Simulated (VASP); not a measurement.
# AlSi11N16 (a cell with a defect) in VASP: a series of runs

Runs on AlSi11N16 (a cell with a defect). Level: PBE. Tasks: single point.

Program: VASP 6.6.1. These are calculated values, not measurements. Logs are shortened: lines on timing, memory, paths and dates and some standing lists are left out, and cuts for length are marked.

### Step 1. The cell of the first run

The cell holds a defect, 28 atoms: a = 7.663 Å, b = 7.663 Å, c = 5.852 Å, α = 90.00°, β = 90.00°, γ = 120.00°.

### Step 2. Single point, PBE

File INCAR:

```
SYSTEM = AlSi11N16
  ALGO = Normal
  EDIFF = 1E-6
  ENCUT = 520
  GGA = PE
  GGA_COMPAT = .False.
  ISIF = 2
  ISMEAR = 0
  LASPH = .True.
  LCHARG = .True.
  LELF = .True.
  LREAL = .False.
  LVHAR = .True.
  LWAVE = .False.
  NBANDS = 84
  NELECT = 128.0
  NELM = 120
  PREC = Accurate
  SIGMA = 0.01
```

File KPOINTS:

```
Automatic mesh
0
Gamma
  1 1 1
  0.25 0.25 0.25
```

File POSCAR:

```
AlSi11N16
1.0
    7.6633883300      0.0000000000      0.0000000000
   -3.8316941700      6.6366889800      0.0000000000
    0.0000000000      0.0000000000      5.8522780000
Si N Al
11 16 1
Direct
    0.2310993400      0.8249884700      0.3750000000
    0.4061108600      0.2310993400      0.1250000000
    0.8249884700      0.5938891400      0.1250000000
    0.1750115300      0.4061108600      0.3750000000
    0.5938891400      0.7689006600      0.3750000000
    0.7689006600      0.1750115300      0.1250000000
    0.2310993400      0.8249884700      0.8750000000
    0.8249884700      0.5938891400      0.6250000000
    0.1750115300      0.4061108600      0.8750000000
    0.5938891400      0.7689006600      0.8750000000
    0.7689006600      0.1750115300      0.6250000000
    0.3333333300      0.6666666700      0.3750000000
    0.6666666700      0.3333333300      0.1250000000
    0.9691753800      0.6699950300      0.3750000000
    0.2991803500      0.9691753800      0.1250000000
    0.6699950300      0.7008196500      0.1250000000
    0.3300049700      0.2991803500      0.3750000000
    0.0308246200      0.3300049700      0.1250000000
    0.7008196500      0.0308246200      0.3750000000
    0.3333333300      0.6666666700      0.8750000000
    0.6666666700      0.3333333300      0.6250000000
    0.9691753800      0.6699950300      0.8750000000
    0.2991803500      0.9691753800      0.6250000000
    0.6699950300      0.7008196500      0.6250000000
    0.3300049700      0.2991803500      0.8750000000
    0.0308246200      0.3300049700      0.6250000000
    0.7008196500      0.0308246200      0.8750000000
    0.4061108600      0.2310993400      0.6250000000
```

Potentials or basis: VASP PAW PBE potentials, release 64 (Si, N, Al).

Started as:

```
> cat potpaw_PBE.64/Si/POTCAR potpaw_PBE.64/N/POTCAR potpaw_PBE.64/Al/POTCAR > POTCAR
> mpirun -np 1 vasp_std > vasp.out
```

OUTCAR:

```text
SYSTEM = AlSi11N16
   EDIFF = 1E-6
   ENCUT = 520
   GGA = PE
   ISIF = 2
   ISMEAR = 0
   LASPH = .True.
   LREAL = .False.
   NELECT = 128.0
   NELM = 120
   PREC = Accurate

 ion  position               nearest neighbor table
   1  0.231  0.825  0.375-  12 1.74  14 1.75  15 1.75  23 1.75   7 2.93   7 2.93   5 3.02   4 3.02
                             8 3.07   3 3.07  28 3.07   2 3.07
   2  0.406  0.231  0.125-  13 1.74  15 1.75  17 1.75  25 1.75  28 2.93  28 2.93   6 3.02   3 3.02
                             4 3.07   9 3.07   7 3.07   1 3.07
   3  0.825  0.594  0.125-  13 1.74  16 1.75  14 1.75  22 1.75   8 2.93   8 2.93   2 3.02   6 3.02
                            10 3.07   5 3.07   7 3.07   1 3.07
   4  0.175  0.406  0.375-  12 1.74  17 1.75  18 1.75  26 1.75   9 2.93   9 2.93   5 3.02   1 3.02
                            28 3.07   2 3.07   6 3.07  11 3.07
   5  0.594  0.769  0.375-  12 1.74  19 1.75  16 1.75  24 1.75  10 2.93  10 2.93   1 3.02   4 3.02
                             3 3.07   8 3.07  11 3.07   6 3.07
   6  0.769  0.175  0.125-  13 1.74  18 1.75  19 1.75  27 1.75  11 2.93  11 2.93   2 3.02   3 3.02
                             4 3.07   9 3.07   5 3.07  10 3.07
   7  0.231  0.825  0.875-  20 1.74  22 1.75  15 1.75  23 1.75   1 2.93   1 2.93  10 3.02   9 3.02
                             8 3.07   3 3.07  28 3.07   2 3.07
   8  0.825  0.594  0.625-  21 1.74  24 1.75  22 1.75  14 1.75   3 2.93   3 2.93  28 3.02  11 3.02
                            10 3.07   5 3.07   1 3.07   7 3.07
   9  0.175  0.406  0.875-  20 1.74  25 1.75  18 1.75  26 1.75   4 2.93   4 2.93  10 3.02   7 3.02
                            28 3.07   2 3.07   6 3.07  11 3.07
  10  0.594  0.769  0.875-  20 1.74  27 1.75  24 1.75  16 1.75   5 2.93   5 2.93   7 3.02   9 3.02
                             3 3.07   8 3.07  11 3.07   6 3.07
  11  0.769  0.175  0.625-  21 1.74  26 1.75  19 1.75  27 1.75   6 2.93   6 2.93  28 3.02   8 3.02
                             4 3.07   9 3.07   5 3.07  10 3.07
  12  0.333  0.667  0.375-   1 1.74   4 1.74   5 1.74
  13  0.667  0.333  0.125-   6 1.74   3 1.74   2 1.74
  14  0.969  0.670  0.375-   1 1.75   3 1.75   8 1.75
  15  0.299  0.969  0.125-   2 1.75   1 1.75   7 1.75
  16  0.670  0.701  0.125-   3 1.75   5 1.75  10 1.75
  17  0.330  0.299  0.375-   4 1.75   2 1.75  28 1.75
[... 8 lines left out ...]
  26  0.031  0.330  0.625-  11 1.75   9 1.75   4 1.75
  27  0.701  0.031  0.875-  10 1.75   6 1.75  11 1.75
  28  0.406  0.231  0.625-  21 1.74  23 1.75  17 1.75  25 1.75   2 2.93   2 2.93  11 3.02   8 3.02
                             4 3.07   9 3.07   1 3.07   7 3.07

  LATTYP: Found a hexagonal cell.
 ALAT       =     7.6633883300
 C/A-ratio  =     0.7636671597

  Lattice vectors:

 A1 = (   7.6633883300,   0.0000000000,   0.0000000000)
 A2 = (  -3.8316941700,   6.6366889800,   0.0000000000)
 A3 = (   0.0000000000,   0.0000000000,   5.8522780000)

Analysis of symmetry for initial positions (statically):
=====================================================================
 Subroutine PRICEL returns:
 Original cell was already a primitive cell.

 Routine SETGRP: Setting up the symmetry group for a
 hexagonal supercell.

 Subroutine GETGRP returns: Found  2 space group operations
 (whereof  1 operations were pure point group operations)
 out of a pool of 24 trial point group operations.

The static configuration has the point symmetry C_1 .
 The point group associated with its full space group is C_1h.

Analysis of symmetry for dynamics (positions and initial velocities):
=====================================================================
 Subroutine PRICEL returns:
 Original cell was already a primitive cell.

 Routine SETGRP: Setting up the symmetry group for a
 hexagonal supercell.

 Subroutine GETGRP returns: Found  2 space group operations
 (whereof  1 operations were pure point group operations)
 out of a pool of 24 trial point group operations.

The dynamic configuration has the point symmetry C_1 .
 The point group associated with its full space group is C_1h.

 Subroutine INISYM returns: Found  2 space group operations
 (whereof  1 operations are pure point group operations),
 and found     1 'primitive' translations

----------------------------------------------------------------------------------------

                                     Primitive cell

  volume of cell :     297.6441

  direct lattice vectors                    reciprocal lattice vectors
     7.663388330  0.000000000  0.000000000     0.130490582  0.075338772  0.000000000
    -3.831694170  6.636688980  0.000000000     0.000000000  0.150677545  0.000000000
     0.000000000  0.000000000  5.852278000     0.000000000  0.000000000  0.170873632

  length of vectors
     7.663388330  7.663388339  5.852278000     0.150677545  0.150677545  0.170873632

  position of ions in fractional coordinates (direct lattice)
     0.231099340  0.824988470  0.375000000
     0.406110860  0.231099340  0.125000000
     0.824988470  0.593889140  0.125000000
     0.175011530  0.406110860  0.375000000
     0.593889140  0.768900660  0.375000000
     0.768900660  0.175011530  0.125000000
[... 20 lines left out ...]
     0.700819650  0.030824620  0.875000000
     0.406110860  0.231099340  0.625000000

  ion indices of the primitive-cell ions
   primitive index   ion index
                 1           1
                 2           2
                 3           3
                 4           4
                 5           5
                 6           6
[... 20 lines left out ...]
                27          27
                28          28

----------------------------------------------------------------------------------------

 KPOINTS: Automatic mesh

Automatic generation of k-mesh.
 Grid dimensions read from file:
 generate k-points for:    1    1    1

 Generating k-lattice:

  Cartesian coordinates                     Fractional coordinates (reciprocal lattice)
     0.130490582  0.075338772  0.000000000     1.000000000  0.000000000  0.000000000
     0.000000000  0.150677545  0.000000000     0.000000000  1.000000000  0.000000000
     0.000000000  0.000000000  0.170873632     0.000000000  0.000000000  1.000000000

  Length of vectors
     0.150677545  0.150677545  0.170873632

  Shift w.r.t. Gamma in fractional coordinates (k-lattice)
     0.250000000  0.250000000  0.250000000

 Subroutine IBZKPT returns following result:
 ===========================================

 Found      3 irreducible k-points:

 Following reciprocal coordinates:
            Coordinates               Weight
  0.250000  0.250000  0.250000      4.000000
 -0.250000  0.500000  0.250000      4.000000
  0.500000  0.250000  0.250000      4.000000
   k-points           NKPTS =      3   k-points in BZ     NKDIM =      3   number of bands    NBANDS=     84
   number of dos      NEDOS =    301   number of ions     NIONS =     28
   total plane-waves  NPLWV = 172800
   dimension x,y,z NGX =    60 NGY =   60 NGZ =   48
   dimension x,y,z NGXF=   120 NGYF=  120 NGZF=   96
   ions per type =              11  16   1
   NGX,Y,Z   is equivalent  to a cutoff of  13.02, 13.02, 13.64 a.u.
   NGXF,Y,Z  is equivalent  to a cutoff of  26.03, 26.03, 27.27 a.u.
 SYSTEM =  AlSi11N16
   PREC   = accura    normal or accurate (medium, high low for compatibility)
   ISTART =      0    job   : 0-new  1-cont  2-samecut
   ICHARG =      2    charge: 1-file 2-atom 10-const
   ISPIN  =      1    spin polarized calculation?
   LNONCOLLINEAR =      F non collinear calculations
   LSORBIT =      F    spin-orbit coupling
   LASPH  =      T    aspherical Exc in radial PAW
   ENCUT  =  520.0 eV  38.22 Ry    6.18 a.u.  14.25 14.25 10.88*2*pi/ulx,y,z
   NELM   =    120;   NELMIN=  2; NELMDL= -5     # of ELM steps
   EDIFF  = 0.1E-05   stopping-criterion for ELM
   LREAL  =      F    real-space projection
   EDIFFG = 0.1E-04   stopping-criterion for IOM
   NSW    =      0    number of steps for IOM
   IBRION =     -1    ionic relax: 0-MD 1-quasi-New 2-CG
   NFREE  =      0    steps in history (QN), initial steepest desc. (CG)
   ISIF   =      2    stress and relaxation
   ISYM   =      2    0-nonsym 1-usesym 2-fastsym
   POTIM  = 0.5000    time-step for ionic-motion
   TEBEG  =    0.0;   TEEND  =   0.0 temperature during run
   PSTRESS=    0.0 pullay stress
   NELECT =     128.0000    total number of electrons
   NUPDOWN=      -1.0000    fix difference up-down
   EMIN   =  10.00;   EMAX   =-10.00  energy-range for DOS
   EFERMI =   0.00;   METHOD = LEGACY
   ISMEAR =     0;   SIGMA  =   0.01  broadening in eV -4-tet -1-fermi 0-gaus
   EFERMI_NEDOS =   21; number of points for ismear=-14 and -15
   IALGO  =     38    algorithm
   IMIX   =      4    mixing-type and parameters
     AMIX     =   0.40;   BMIX     =  1.00
     AMIX_MAG =   1.60;   BMIX_MAG =  1.00
  volume/ion in A,a.u.               =      10.63        71.74
  Fermi-wavevector in a.u.,A,eV,Ry     =   1.235698  2.335131 20.775416  1.526950
  Thomas-Fermi vector in A             =   2.370337
   LORBIT       =      0    0 simple, 1 ext, 2 COOP (PROOUT), +10 PAW based schemes
   GGA     = PE    functional components
   LHFCALC =     F    Hartree Fock is set to
   AEXX    =    0.0000 exact exchange contribution
   IVDW    =     0    specifies the selected vdW correction
   LEPSILON=     F    determine dielectric tensor
   LRPA    =     F    only Hartree local field effects (RPA)
 non-spin polarized calculation
 Gauss-broadening in eV      SIGMA  =   0.01
  energy-cutoff  :      520.00
  volume of cell :      297.64
 maximum number of plane-waves:      8005
 NGX is ok and might be reduce to    60
   NGX = 29   NGY = 29   NGZ = 21

 number of electron     127.9999987 magnetization

 Free energy of the ion-electron system (eV)
  ---------------------------------------------------
  ext. energy  EPLUGINS =         0.00000000
  ---------------------------------------------------
  free energy    TOTEN  =      -219.34145447 eV

  energy without entropy =     -219.34145447  energy(sigma->0) =     -219.34145447

 E-fermi :   6.3295     XC(G=0): -10.7379

 val. band max:        6.2536940223   @ k =   0.2500   0.2500   0.2500
 cond. band min:      11.2522988321   @ k =  -0.2500   0.5000   0.2500
 fundamental gap:      4.9986048098
 Fermi energy:         6.3295136276

 k-point     1 :       0.2500    0.2500    0.2500
  band No.  band energies     occupation
      1     -11.1007      2.00000
      2     -10.7008      2.00000
      3     -10.3131      2.00000
      4      -9.8596      2.00000
      5      -9.5612      2.00000
      6      -9.4497      2.00000
[... 68 lines left out ...]
     75      12.7816      0.00000
     76      12.9047      0.00000

 k-point     2 :      -0.2500    0.5000    0.2500
  band No.  band energies     occupation
      1     -11.1143      2.00000
      2     -10.7229      2.00000
      3     -10.2382      2.00000
      4      -9.8615      2.00000
      5      -9.5186      2.00000
      6      -9.4596      2.00000
[... 68 lines left out ...]
     75      12.8227      0.00000
     76      12.8422      0.00000

 k-point     3 :       0.5000    0.2500    0.2500
  band No.  band energies     occupation
      1     -11.1030      2.00000
      2     -10.7126      2.00000
      3     -10.3037      2.00000
      4      -9.8443      2.00000
      5      -9.5619      2.00000
      6      -9.3400      2.00000
[... 68 lines left out ...]
     75      12.7342      0.00000
     76      12.9479      0.00000
 [bands above 76 left out]

------------------------ aborting loop because EDIFF is reached ----------------------------------------

  FORCE on cell =-STRESS in cart. coord.  units (eV):
  Direction    XX          YY          ZZ          XY          YZ          ZX
  --------------------------------------------------------------------------------------
  -------------------------------------------------------------------------------------
  Total       17.5200673     17.0904053     15.5334959      1.4911191      0.0000000      0.0000000
  in kB       94.3081239     91.9953121     83.6146820      8.0264901      0.0000000      0.0000000
  external PRESSURE =      89.9727060 kB  Pullay stress =       0.0000000 kB

 VOLUME and BASIS-vectors are now :
 -----------------------------------------------------------------------------
  energy-cutoff  :      520.00
  volume of cell :      297.64
      direct lattice vectors                 reciprocal lattice vectors
     7.663388330  0.000000000  0.000000000     0.130490582  0.075338772  0.000000000
    -3.831694170  6.636688980  0.000000000     0.000000000  0.150677545  0.000000000
     0.000000000  0.000000000  5.852278000     0.000000000  0.000000000  0.170873632

 POSITION                                       TOTAL-FORCE (eV/Angst)
 -----------------------------------------------------------------------------------
     -1.39010      5.47519      2.19460        -0.007351      0.703530      0.933452
      2.22668      1.53373      0.73153        -1.411925      0.724267     -0.000000
      4.04661      3.94146      0.73153         0.072130     -0.347403     -0.000000
     -0.21491      2.69523      2.19460         1.300940     -0.585603     -0.109525
      1.60501      5.10295      2.19460        -0.210153     -0.264819      0.053963
      5.22179      1.16150      0.73153        -0.112437      0.432297     -0.000000
[... 20 lines left out ...]
      5.25254      0.20457      5.12074         0.179810     -0.288586      0.135741
      2.22668      1.53373      3.65767        -0.417281      0.276620     -0.000000
 -----------------------------------------------------------------------------------
    total drift:                               -0.000438     -0.000227     -0.000000

  FREE ENERGIE OF THE ION-ELECTRON SYSTEM (eV)
  ---------------------------------------------------
  free  energy   TOTEN  =      -219.3414544694 eV

  energy  without entropy=     -219.3414544694  energy(sigma->0) =     -219.34145447
```

It took 4.3 min on 1 thread of AMD EPYC 7R43 (Zen 3), shared host; peak memory 0.37 GiB.

What came out:

| Property | Result |
| --- | --- |
| Free energy | -219.3415 eV |
| Largest force | 3.578 eV/Å |

Forces on the atoms (eV/Å):
```
Si  -0.007  0.704  0.933
Si  -1.412  0.724  0.000
Si   0.072 -0.347  0.000
Si   1.301 -0.586 -0.110
Si  -0.210 -0.265  0.054
Si  -0.112  0.432  0.000
Si  -0.007  0.704 -0.933
Si   0.070 -1.305  0.000
Si   1.301 -0.586  0.110
Si  -0.210 -0.265 -0.054
Si  -0.956  1.069  0.000
N    0.030  0.071 -0.121
N    0.362 -0.023  0.000
N   -0.068  0.077 -0.306
N    0.200 -0.406  0.000
N    0.109  0.184  0.000
N   -1.607  0.901 -2.699
N   -0.698 -0.050  0.000
N    0.180 -0.289 -0.136
N    0.030  0.071  0.121
N    3.290  1.406  0.000
N   -0.068  0.077  0.306
N    0.342 -3.509  0.000
N   -0.030  0.328  0.000
N   -1.607  0.901  2.699
N   -0.057 -0.005  0.000
N    0.180 -0.289  0.136
Al  -0.417  0.277  0.000
```

Caveat: the cell carries a net charge on a neutralising background, which shifts energy and pressure; the cell is charged against a uniform background, so pressure and absolute levels hang on convention.

### Step 3. Single point, PBE

File INCAR:

```
SYSTEM = AlSi11N16
PREC = Accurate
ENCUT = 520
EDIFF = 1E-6
ISMEAR = 0
SIGMA = 0.01
LREAL = .False.
LASPH = .True.
NELM = 120
ALGO = Normal
ISIF = 2
LWAVE = .False.
LCHARG = .False.
GGA = PE
NELECT = 126.0
NBANDS = 84
GGA_COMPAT = .False.
```

KPOINTS is that of step 2.

POSCAR is that of step 2.

Potentials or basis: VASP PAW PBE potentials, release 64 (Si, N, Al).

Started as:

```
> cat potpaw_PBE.64/Si/POTCAR potpaw_PBE.64/N/POTCAR potpaw_PBE.64/Al/POTCAR > POTCAR
> mpirun -np 1 vasp_std > vasp.out
```

Run time: 4.4 min. Hardware: 1 thread of AMD EPYC 7R43 (Zen 3), shared host; peak memory 0.39 GiB.

It converged, with:

- Free energy: -231.3360 eV
- Largest force: 3.332 eV/Å

Forces in eV/Å, atoms in the order of the input:
```
Si  -0.229  0.473  0.527
Si  -1.322  0.165  0.000
Si   0.064  0.455  0.000
Si   0.668 -0.525 -0.094
Si   0.161 -0.044  0.013
Si   0.412 -0.199  0.000
Si  -0.229  0.473 -0.527
Si   0.145 -0.175  0.000
Si   0.668 -0.525  0.094
Si   0.161 -0.044 -0.013
Si  -0.093  0.218  0.000
N    0.002  0.090 -0.113
N    0.085  0.042  0.000
N   -0.077 -0.179 -0.167
N    0.218 -0.193  0.000
N   -0.047 -0.080  0.000
N   -1.252  0.879 -2.580
N   -0.484  0.073  0.000
N   -0.115 -0.003 -0.052
N    0.002  0.090  0.113
N    2.954  1.289  0.000
N   -0.077 -0.179  0.167
N    0.421 -3.305  0.000
N   -0.161  0.022  0.000
N   -1.252  0.879  2.580
N    0.098  0.112  0.000
N   -0.115 -0.003  0.052
Al  -0.607  0.192  0.000
```

Levels at points of the mesh, in eV from the Fermi level:
```
           k point  band 61  band 62  band 63  band 64  band 65  band 66
(0.25, 0.25, 0.25)    -0.39    -0.23    -0.07     0.10     5.60     5.85
```

Caveat: the cell carries a net charge on a neutralising background, which shifts energy and pressure; the cell is charged against a uniform background, so pressure and absolute levels hang on convention.
